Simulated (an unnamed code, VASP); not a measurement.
# I (solid I2 (Cmce)) in two plane-wave programs

Aim: how closely do two programs agree when they are given the same cell, functional and k mesh? The cell is taken from a series of runs on this material, whose earlier steps may have relaxed, scaled, displaced or heated it; both programs get it as it stands.

Program: the unnamed code. Level of theory: plane waves, with VASP 6.6.1 beside it; B3LYP. Results are calculated unless marked as measured.

### 1. Starting point

The structure is orthorhombic, space group Cmce (No. 64). The conventional cell has a = 7.500 Å, b = 4.393 Å, c = 9.624 Å, α = 90.00°, β = 90.00°, γ = 90.00°. I has 1 I at 2.81 Å nearest.

Structure file:

```xyz
4
Lattice="3.7502 -2.1964 0.0000 3.7502 2.1964 0.0000 0.0000 0.0000 9.6242" Properties=species:S:1:pos:R:3 pbc="T T T"
I     3.7502   -1.4343    1.1816
I     3.7502   -0.7622    5.9936
I     3.7502    1.4343    8.4426
I     3.7502    0.7622    3.6305
```

### 2. VASP: single point, B3LYP

With cell and atoms fixed, the geometry can't cause a difference; cores, projectors, grids and the points listed under the comparison can.

Lines of VASP's logs that name or quote its potential files are left out.

The run reads the wave functions of an earlier VASP run, which isn't shown here.

Contents of INCAR:

```
SYSTEM = I
PREC = Accurate
ENCUT = 400
EDIFF = 1E-06
NELM = 100
ISMEAR = -1
SIGMA = 0.01
LREAL = .FALSE.
ALGO = Normal
LHFCALC = .TRUE.
AEXX = 0.2
GGA = B3
AGGAX = 0.72
AGGAC = 0.81
ALDAC = 0.19
LASPH = .TRUE.
NBANDS = 20
PRECFOCK = Fast
LORBIT = 11
LWAVE = .FALSE.
LCHARG = .FALSE.
KPAR = 4
NCORE = 2
ISIF = 2
```

Contents of POSCAR:

```
I
1.0
    3.7501848600     -2.1964350060      0.0000000000
    3.7501848600      2.1964350060      0.0000000000
    0.0000000000      0.0000000000      9.6241805027
I
4
Direct
    0.8264970985      0.1735029015      0.1227693819
    0.6735029015      0.3264970985      0.6227693819
    0.1735029015      0.8264970985      0.8772306181
    0.3264970985      0.6735029015      0.3772306181
```

Contents of KPOINTS:

```
Automatic mesh
0
Gamma
5 5 2
0 0 0
```

PAW data sets: I (PBE family, release 64).

Run with:

```console
> mpirun -np 8 vasp_std
```

Numbers of over 12 decimals in the logs are rounded to 6 here.

The program printed:

```text
[banner, memory and clock lines left out]
running    8 mpi-ranks, on    1 nodes
 distrk:  each k-point on    2 cores,    4 groups
 distr:  one band on    2 cores,    1 groups

 POSCAR found type information on POSCAR I
 POSCAR found :  1 types and       4 ions
|                                                                             |
|               ----> ADVICE to this user running VASP <----                  |
|                                                                             |
|     You enforced a specific xc type in the INCAR file but a different       |
|     [... a line on the potential file left out ...]
|     I HOPE YOU KNOW WHAT YOU ARE DOING!                                     |
|                                                                             |

 LDA part: xc-table for (Slater(with rela. corr.)+VWN3), standard interpolation
 found WAVECAR, reading the header
 POSCAR, INCAR and KPOINTS ok, starting setup
 FFT: planning ... GRIDC
 FFT: planning ... GRID_SOFT
 FFT: planning ... GRID
 reading WAVECAR
 the WAVECAR file was read successfully
 initial charge from wavefunction
 entering main loop
       N       E                     dE             d eps       ncg     rms          rms(c)
DAV:   1    -0.714371859229E+01   -0.71437E+01   -0.11472E+00   720   0.702E+00    0.437E+00
DAV:   2    -0.716164779099E+01   -0.17929E-01   -0.59192E-02   756   0.127E+00    0.293E+00
DAV:   3    -0.715955351533E+01    0.20943E-02   -0.27434E-03   800   0.288E-01    0.173E+00
DAV:   4    -0.715849815401E+01    0.10554E-02   -0.84110E-04   804   0.161E-01    0.100E+00
DAV:   5    -0.715821198042E+01    0.28617E-03   -0.34321E-04   808   0.952E-02    0.568E-01
DAV:   6    -0.715814534223E+01    0.66638E-04   -0.99368E-05   804   0.496E-02    0.324E-01
DAV:   7    -0.715813150151E+01    0.13841E-04   -0.26508E-05   912   0.255E-02    0.185E-01
DAV:   8    -0.715812970255E+01    0.17990E-05   -0.67179E-06   756   0.131E-02    0.106E-01
DAV:   9    -0.715813031435E+01   -0.61180E-06   -0.16596E-06   404   0.752E-03
   1 F= -.71581303E+01 E0= -.71581303E+01  d E =-.299601E-11
```

From OUTCAR (step 2):

```text
ion  position               nearest neighbor table
   1  0.826  0.174  0.123-   3 2.81   4 3.29   4 3.29
   2  0.674  0.326  0.623-   4 2.81   3 3.29   3 3.29
   3  0.174  0.826  0.877-   1 2.81   2 3.29   2 3.29
   4  0.326  0.674  0.377-   2 2.81   1 3.29   1 3.29

  LATTYP: Found a base centered orthorhombic cell.
 ALAT       =     4.3928700120
 B/A-ratio  =     1.7073962352
 C/A-ratio  =     2.1908639401

 Subroutine GETGRP returns: Found  8 space group operations
 (whereof  4 operations were pure point group operations)

The static configuration has the point symmetry C_2h.
 The point group associated with its full space group is D_2h.

 Found     18 irreducible k-points:

   k-points           NKPTS =     18   k-points in BZ     NKDIM =     50   number of bands    NBANDS=     20

   dimension x,y,z NGX =    28 NGY =   28 NGZ =   64
   dimension x,y,z NGXF=    56 NGYF=   56 NGZF=  128

   ENCUT  =  400.0 eV  29.40 Ry    5.42 a.u.   7.09  7.09 15.69*2*pi/ulx,y,z

   NELECT =      28.0000    total number of electrons

 k-points in reciprocal lattice and weights: Automatic mesh
   0.00000000  0.00000000  0.00000000       0.020
   0.20000000  0.00000000  0.00000000       0.080
   0.40000000 -0.00000000  0.00000000       0.080
   0.20000000  0.20000000  0.00000000       0.040
   0.40000000  0.20000000  0.00000000       0.080
  -0.40000000  0.20000000  0.00000000       0.080
  -0.20000000  0.20000000  0.00000000       0.040
   0.40000000  0.40000000  0.00000000       0.040
  -0.40000000  0.40000000  0.00000000       0.040
[...]
0.40000000  0.40000000  0.50000000       0.040
  -0.40000000  0.40000000  0.50000000       0.040

  exchange ACFDT corr.  =         0.00000000  see jH, gK, PRB 81, 115126

 average (electrostatic) potential at core
       1 -89.3087       2 -89.3087       3 -89.3087       4 -89.3087

 E-fermi :   2.8882

 k-point     1 :       0.0000    0.0000    0.0000
  band No.  band energies     occupation
    ...
     10       1.2960      2.00000
     11       1.5687      2.00000
     12       1.9190      2.00000
     13       2.0946      2.00000
     14       2.6591      2.00000
     15       4.9644      0.00000
     16       5.9572      0.00000
     17       8.9157      0.00000
     18       9.1922      0.00000
     19       9.7699      0.00000
    ...

 k-point     2 :       0.2000    0.0000    0.0000
  band No.  band energies     occupation
    ...
     10       1.2409      2.00000
     11       1.8685      2.00000
     12       2.2410      2.00000
     13       2.3033      2.00000
     14       2.6288      2.00000
     15       4.9251      0.00000
     16       5.6034      0.00000
     17       9.8995      0.00000
     18       9.9582      0.00000
     19      10.1837      0.00000
    ...

 k-point     3 :       0.4000   -0.0000    0.0000
  band No.  band energies     occupation
    ...
     10       0.8607      2.00000
     11       1.3098      2.00000
     12       1.3499      2.00000
     13       1.8169      2.00000
     14       1.8312      2.00000
     15       5.9367      0.00000
     16       6.0467      0.00000
     17       9.3516      0.00000
     18       9.3560      0.00000
     19      11.2344      0.00000
    ...

  Total        2.3312115      3.8456078      3.5566087      0.0000000      0.0000000      0.0000000
  in kB       23.5574062     38.8607151     35.9403151      0.0000000      0.0000000      0.0000000
  external PRESSURE =      32.7861455 kB  Pullay stress =       0.0000000 kB

  energy-cutoff  :      400.00
  volume of cell :      158.55
      direct lattice vectors                 reciprocal lattice vectors
     3.750184860 -2.196435006  0.000000000     0.133326761 -0.227641610  0.000000000
     3.750184860  2.196435006  0.000000000     0.133326761  0.227641610  0.000000000
     0.000000000  0.000000000  9.624180503     0.000000000  0.000000000  0.103904951

 POSITION                                       TOTAL-FORCE (eV/Angst)
 -----------------------------------------------------------------------------------
      3.75018     -1.43426      1.18155         0.000000     -0.180614     -0.326088
      3.75018     -0.76218      5.99364         0.000000      0.180614     -0.326088
      3.75018      1.43426      8.44263         0.000000      0.180614      0.326088
      3.75018      0.76218      3.63054         0.000000     -0.180614      0.326088
 -----------------------------------------------------------------------------------
    total drift:                               -0.000000      0.000000     -0.000000

  FREE ENERGIE OF THE ION-ELECTRON SYSTEM (eV)
  ---------------------------------------------------
  free  energy   TOTEN  =        -7.1581303143 eV

  energy  without entropy=       -7.1581303143  energy(sigma->0) =       -7.15813031

 total charge
# of ion       s       p       d       tot
------------------------------------------
    1        1.558   2.701   0.031   4.291
    2        1.558   2.701   0.031   4.291
    3        1.558   2.701   0.031   4.291
    4        1.558   2.701   0.031   4.291
--------------------------------------------------
tot          6.233  10.806   0.124  17.163

[... 3 further parts left out ...]
```

The run ends at a pressure of 3.28 GPa, with forces up to 0.37 eV/Å.

### 3. The unnamed code: single point, B3LYP

The unnamed code runs on its default PAW (the set named soft_2) files.

The same cell, functional (in two slightly different forms), mesh and smearing now go to the unnamed code.

Contents of input.yaml:

```yaml
crystal:
  lattice:
    - [3.75018486, -2.196435006, 0.0]
    - [3.75018486, 2.196435006, 0.0]
    - [0.0, 0.0, 9.6241805027]
  atoms:
    - { symbol: I, position: [0.8264970985, 0.1735029015, 0.1227693819] }
    - { symbol: I, position: [0.6735029015, 0.3264970985, 0.6227693819] }
    - { symbol: I, position: [0.1735029015, 0.8264970985, 0.8772306181] }
    - { symbol: I, position: [0.3264970985, 0.6735029015, 0.3772306181] }
basis:
  ecutwfc: 420
  xc_grid: 2
hamiltonian:
  xc: b3lyp
kpoints:
  mp_grid: { grid: [5, 5, 2] }
scf:
  occupations: { method: fermi_dirac, width: 0.01 }
  max_iter: 150
output:
  forces: true
  stress: true
checkpoint:
  write: "../I.b3lyp.run"
  compress: false
  write_wavefunctions: false
  write_every: 100000
```

Run with:

```console
> dft run input.yaml --threads 8 --pin off --max-ram 13189MiB --backend cpu --events-out ev --progress --plain --runs-dir out
```

The program printed:

```text
Warning: output.stress: scf.convergence.dr2_threshold = 1e-7 eV (the SCF's general default) is looser than the 4e-10 eV advised for a printed stress (1e-10 eV for each atom of the cell: 4). What an SCF threshold leaves in a stress goes as its square root, and in the free energy as the threshold itself, and one threshold admits the most on a small cell: [figures from the program's tests cut] Set scf.convergence.dr2_threshold to 4e-10 eV or tighter. The threshold is an SCF's pass mark: one that does not reach it within its budget of iterations ends unconverged, or closes short of it on a stop that the run arms, and scf.convergence.dr2_threshold's page says what that costs each kind of run
Warning: output.stress: scf.exx.energy_threshold = 1e-6 eV is looser than the 4e-8 eV advised for a stress under a hybrid functional (1e-8 eV for each atom of the cell: 4). Every SCF of the exchange loop can meet its threshold on dr2 while the loop round them stops early: no threshold on dr2 bounds what that leaves in the stress. Set scf.exx.energy_threshold to 4e-8 eV or tighter. The threshold is the loop's pass mark: a loop that does not reach it within its budget of cycles ends unconverged, and scf.exx.energy_threshold's page has the law
Engine: dft, aarch64-unknown-linux-gnu
Pseudopotentials: kind: paw
Pseudopotential: I, paw, valence charge 17, recommended cutoff 420 eV (normal), I.paw
Functional definition: B3LYP
  parameter a0 = 0.2
  parameter ax = 0.72
  parameter ac = 0.81
  exchange = (1 - a0 - ax)*slater_x + ax*b88_x + a0*exact_x
  correlation = (1 - ac)*vwn_rpa_c + ac*lyp_c
Crystal: 4 atoms, lattice volume = 158.549 Å³
Basis set: ecut = 420 eV, 3127 PW (Γ), exchange–correlation on 60×60×144 points (8 copies of the dense FFT grid, shifted against one another)
Bands: 41, of which v1, the nominal top of the filled ones, is band 34 counted from 1 (33 counted from 0)
Symmetry: 8 space group operations
Space group: Cmce (ITA 64), of the structure as read, at distance tolerance 5.4e-5 Å
k-points: 18 of 50
Non-local potential: I, projectors of the file, l = 0: 2, l = 1: 2, l = 2: 2, l = 3: 2
PAW form: soft (Blöchl's): semilocal exchange-correlation on the pseudo side does not see the compensation charge
PAW frozen core: I, regenerated for the run's functional, and the local potential with it (the file was generated under x = pbe(κ = 0.804, μ = 0.219515), c = pbe(β = 0.066725))
PAW one-centre angular grid: I, 590 points (default); XC on 64 Gauss nodes
Initial density: superposition of atomic densities (neutral atoms: chi_scale 0, normalization atom), corrected by the library's trained network
Initial wavefunctions: pseudopotential atomic-orbital guess
Functional: x = 0.1 slater + 0.9 b88, c = 0.19 vwn_rpa + 0.81 lyp, warm-up for x = 0.08 slater + 0.72 b88 + 0.2 exact, c = 0.19 vwn_rpa + 0.81 lyp
SCF iter   1: F=—  HF=-30099.556340 eV  |F-HF|=—  |Δ(HF+E_count)|=         —  Δρ=4.14e-3  dr2=2.63e-2  ethr=1.77e-3  ⟨swp⟩=13.7  Hψ=3290  notcnv=0
preconditioner: auto → none  [insulator: Δε(μ)=0.949 eV  Ē_g=10.368 eV  σ=0.010 eV  W_gap=1.00  n_scr=36 (ndim 8)  ℏωp=15.6 eV  f_vac=0.042  D(μ)=0.00/eV (n_scr^D=0)]
iter 2 solved again at ethr=3.44e-6 eV; its pass at ethr=3.87e-5 eV (dr2=2.34e-3 eV) is discarded
SCF iter   2: F=—  HF=-30099.549520 eV  |F-HF|=—  |Δ(HF+E_count)|=   6.82e-3  Δρ=1.58e-3  dr2=2.26e-3  ethr=3.44e-6  ⟨swp⟩=3.9  Hψ=3537  notcnv=0  defer=19
SCF iter   3: F=-30099.549225 eV  HF=-30099.549201 eV  |F-HF|=2.37e-5  |Δ(HF+E_count)|=   3.18e-4  Δρ=2.92e-4  dr2=7.65e-5  ethr=3.33e-6  ⟨swp⟩=3.8  Hψ=1673  notcnv=0  defer=12
SCF 1 stopped early in 3 iterations: F = -30099.549225 eV  dr2 = 7.65e-5
  greatest PAW one-centre occupation: 1.000 electrons in one spin orbital (limit 2), on the I atom at site 2 (counted from 0), in its partial waves of l = 2
Initial density: handed on by an earlier stage of this run
Initial wavefunctions: those handed on with the density
Functional: x = 0.08 slater + 0.72 b88 + 0.2 exact, c = 0.19 vwn_rpa + 0.81 lyp
Frozen-core exchange: fock
SCF iter   1: F=—  HF=-30112.940798 eV  |F-HF|=—  |Δ(HF+E_count)|=         —  Δρ=2.78e-3  dr2=1.17e-2  ethr=1.13e-6  ⟨swp⟩=8.2  Hψ=3245  notcnv=0
preconditioner: auto → none  [insulator: Δε(μ)=2.089 eV  Ē_g=11.940 eV  σ=0.010 eV  W_gap=1.00  n_scr=36 (ndim 8)  ℏωp=15.6 eV  f_vac=0.055  D(μ)=0.00/eV (n_scr^D=0)]
SCF iter   2: F=—  HF=-30112.937318 eV  |F-HF|=—  |Δ(HF+E_count)|=   3.48e-3  Δρ=1.12e-3  dr2=4.64e-3  ethr=1.13e-6  ⟨swp⟩=4.1  Hψ=2395  notcnv=0
SCF iter   3: F=—  HF=-30112.953173 eV  |F-HF|=—  |Δ(HF+E_count)|=   1.59e-2  Δρ=7.97e-4  dr2=1.06e-3  ethr=1.13e-6  ⟨swp⟩=4.3  Hψ=2190  notcnv=0  defer=1
SCF iter   4: F=—  HF=-30112.952924 eV  |F-HF|=—  |Δ(HF+E_count)|=   2.49e-4  Δρ=1.23e-4  dr2=1.77e-4  ethr=1.10e-6  ⟨swp⟩=3.0  Hψ=1624  notcnv=0
SCF iter   5: F=—  HF=-30112.953652 eV  |F-HF|=—  |Δ(HF+E_count)|=   7.27e-4  Δρ=1.49e-4  dr2=3.73e-5  ethr=1.50e-8  ⟨swp⟩=4.2  Hψ=2413  notcnv=0
SCF iter   6: F=-30112.953687 eV  HF=-30112.953689 eV  |F-HF|=1.26e-6  |Δ(HF+E_count)|=   3.72e-5  Δρ=4.35e-5  dr2=6.03e-6  ethr=1.50e-8  ⟨swp⟩=4.2  Hψ=1975  notcnv=0  defer=4
SCF 2 stopped early in 6 iterations: F = -30112.953687 eV  dr2 = 6.03e-6
  Residual-converged pass: ⟨swp⟩=4.0  Hψ=2177  notcnv=0  max |occ|·‖R‖ = 6.4e-6 eV (tolerance 6.7e-6 eV)  dr2=5.99e-6  dr2_onsite=1.80e-7  max |Δocc| = 0.0e0
  greatest PAW one-centre occupation: 0.999 electrons in one spin orbital (limit 2), on the I atom at site 3 (counted from 0), in its partial waves of l = 2
hybrid outer 1: dexx = +2.087e-2 eV, tail = 1.36e-4 eV
Frozen-core exchange: fock
SCF iter   1: F=—  HF=-30112.953690 eV  |F-HF|=—  |Δ(HF+E_count)|=         —  Δρ=3.44e-5  dr2=1.53e-6  ethr=9.98e-7  ⟨swp⟩=4.4  Hψ=1545  notcnv=0
preconditioner: auto → none  [insulator: Δε(μ)=2.139 eV  Ē_g=11.960 eV  σ=0.010 eV  W_gap=1.00  n_scr=36 (ndim 8)  ℏωp=15.6 eV  f_vac=0.058  D(μ)=0.00/eV (n_scr^D=0)]
SCF iter   2: F=—  HF=-30112.953691 eV  |F-HF|=—  |Δ(HF+E_count)|=   6.21e-7  Δρ=1.33e-5  dr2=3.30e-7  ethr=2.00e-9  ⟨swp⟩=4.0  Hψ=2198  notcnv=0
SCF iter   3: F=—  HF=-30112.953692 eV  |F-HF|=—  |Δ(HF+E_count)|=   6.46e-7  Δρ=5.62e-6  dr2=3.23e-8  ethr=2.38e-10  ⟨swp⟩=4.4  Hψ=2090  notcnv=0  defer=4
SCF iter   4: F=—  HF=-30112.953692 eV  |F-HF|=—  |Δ(HF+E_count)|=   4.62e-9  Δρ=1.56e-6  dr2=7.14e-9  ethr=4.37e-11  ⟨swp⟩=3.4  Hψ=1646  notcnv=0  defer=1
SCF iter   5: F=-30112.953692 eV  HF=-30112.953692 eV  |F-HF|=5.75e-10  |Δ(HF+E_count)|=   1.21e-8  Δρ=8.19e-7  dr2=1.02e-9  ethr=7.04e-12  ⟨swp⟩=4.8  Hψ=1803  notcnv=0  defer=6
SCF 3 converged in 5 iterations: F = -30112.953692 eV  dr2 = 1.02e-9
  Residual-converged pass: ⟨swp⟩=3.6  Hψ=1967  notcnv=0  max |occ|·‖R‖ = 6.2e-7 eV (tolerance 6.3e-7 eV)  dr2=1.01e-9  dr2_onsite=1.44e-10  max |Δocc| = 0.0e0
  greatest PAW one-centre occupation: 0.999 electrons in one spin orbital (limit 2), on the I atom at site 2 (counted from 0), in its partial waves of l = 2
hybrid outer 2: dexx = +8.990e-7 eV, tail = 2.79e-8 eV, Δε = 2.94e-3 eV (about 1.10e-4 eV left of the loop's levels), ΔF = 3.81e-3 eV/Å (tail 6.57e-4)
hybrid SCF converged: 2 outer / 11 inner (+3 warm-up), last move |dexx| = 8.99e-7 eV, tail = 2.79e-8 eV
Stability not checked: this state was not tested for a lower state beside it, because the functional holds exact exchange (a hybrid, or Hartree-Fock), whose exchange loop this test does not read (fock_operator; see scf.lower_state_search)
Free energy (F): -30112.953692 eV
Frozen-core exchange: fock
Harris-Foulkes:  -30112.953692 eV  (|F-HF|=5.75e-10)
Internal energy: -30112.953692 eV  (E = F + TS)
E sigma→0 (E₀):  -30112.953692 eV
Fermi energy:    6.226353 eV
--- Per-component energies (eV) ---
  E_band       = -1666.249400
  E_kinetic    = 758.037532
  E_local      = -7883.943929  (includes V_loc(G=0)·N_el)
  E_nonlocal   = -372.461853
  E_hartree    = 4066.405753
  E_xc         = -418.357991
  E_vxc        = -416.684781  (∫ρ·V_xc dr)
  E_exx        = -182.485639  (= α·E_x^exact, valence–valence)
  E_paw        = -19230.361837  (= ΣΔE_a)
  E_vpaw       = -1519.038001  (= ΣTr[D̂ρ^β])
  E_aug_tail   = 0.000249  (compensation charges beyond the density's cutoff)
  E_ewald      = -6848.854303
  E_core_change = -0.931671  (= ΣΔE_core)
  E_smearing   = -0.000000  (= −TS)
  E_closure    = -0.000001  (closes the sum)
  Σ components = -30112.953692   (vs F -30112.953692, Δ=0.00e0)
--- Forces (eV/Å), atoms counted from 1 ---
  atom   1  I      0.00000000    -0.18317064    -0.33422522
  atom   2  I      0.00000000     0.18317064    -0.33422522
  atom   3  I     -0.00000000     0.18317064     0.33422522
  atom   4  I     -0.00000000    -0.18317064     0.33422522
  max |Σ_I F_I| component: 4.34e-19 eV/Å
--- Stress (GPa, compression-positive) ---
        2.394062       0.000000      -0.000000
        0.000000       3.986767       0.000000
       -0.000000       0.000000       3.703797
  P = ⅓ Tr σ = 3.3615 GPa (33.615 kbar)
--- Band table (eV; the first three rows and the last of 18) ---
  k-point 0: bands = [... 30 lower, 4.0673, 4.4191, 4.5887, 5.1520, 7.4449, 8.4338]
  k-point 1: bands = [... 30 lower, 4.5168, 4.5168, 4.9399, 4.9399, 7.6490, 7.6490]
  k-point 2: bands = [... 30 lower, 4.3631, 4.7387, 4.8043, 5.1307, 7.4061, 8.0787]
  k-point 17: bands = [... 30 lower, 3.9068, 3.9068, 4.0652, 4.0652, 7.9810, 7.9810]
  guard bands above this table: 5 of the run's 41 bands. The solve was not asked for them (output.publish_guard_bands: true or output.eigenvalues: true publishes all)
```

It took 19 s on 8 threads of Arm Neoverse V2, shared host.

The run ends at a pressure of 3.36 GPa, with forces up to 0.38 eV/Å.

### 4. Differences

Known differences besides the potentials themselves: exact exchange at q = 0 is treated differently, which shows on coarse meshes; VASP keeps PBE cores, the unnamed code makes them for the functional; the data sets hold 68 valence electrons in the unnamed code (on its default PAW (the set named soft_2) files) and 28 in VASP; the cutoff is 420 eV in the unnamed code and 400 eV in VASP; VASP's log shows a relativistic correction to its local exchange, the unnamed code's none; VASP takes a coarser grid for exact exchange (PRECFOCK = Fast). Total energies have different zeros and are not compared.

Compared:

```csv
quantity,unnamed code,VASP,difference
pressure (GPa),3.36,3.28,+0.08
gap on the k mesh (eV),2.139,2.151,-0.012
```

Forces (eV/Å; atoms numbered as in POSCAR):

```
atom        unnamed x, y, z           VASP x, y, z
  I1  0.000, -0.183, -0.334  0.000, -0.181, -0.326
  I2   0.000, 0.183, -0.334   0.000, 0.181, -0.326
  I3    0.000, 0.183, 0.334    0.000, 0.181, 0.326
  I4   0.000, -0.183, 0.334   0.000, -0.181, 0.326
```

The forces differ by 4.9 meV/Å r.m.s., which is 2.3 % of the r.m.s. force of 0.215 eV/Å (both taken over all components). A gap on the mesh is an upper bound, since the band edges may lie between its points.

### 5. What came out

| Item | Value |
| --- | --- |
| r.m.s. force difference (single point, B3LYP) | 2.3 % of the r.m.s. force |

The r.m.s. force difference is 2.3 % of the r.m.s. force (single point, B3LYP), within the 3 % picked in this series as the mark of a large difference. The data sets hold unlike numbers of valence electrons (68 in the unnamed code and 28 in VASP), so part of the differences may come from the potentials. How closely two codes agree says nothing of how well the functional describes the real material.

[Lines on the potential files, build, host, timing and source positions are cut from VASP's logs without a mark.]

[Logs are printed without paths, hosts, clocks, repeated set-up lines and the standing remarks that a program may print on its own settings, such as how far it seeks lower states.]

[Hosts, paths, dates, database ids (printed as entryN), source tags and the programs' standing remarks are cut or masked in the printed files.]

[VASP runs that did not converge can be left out without a line of their own.]
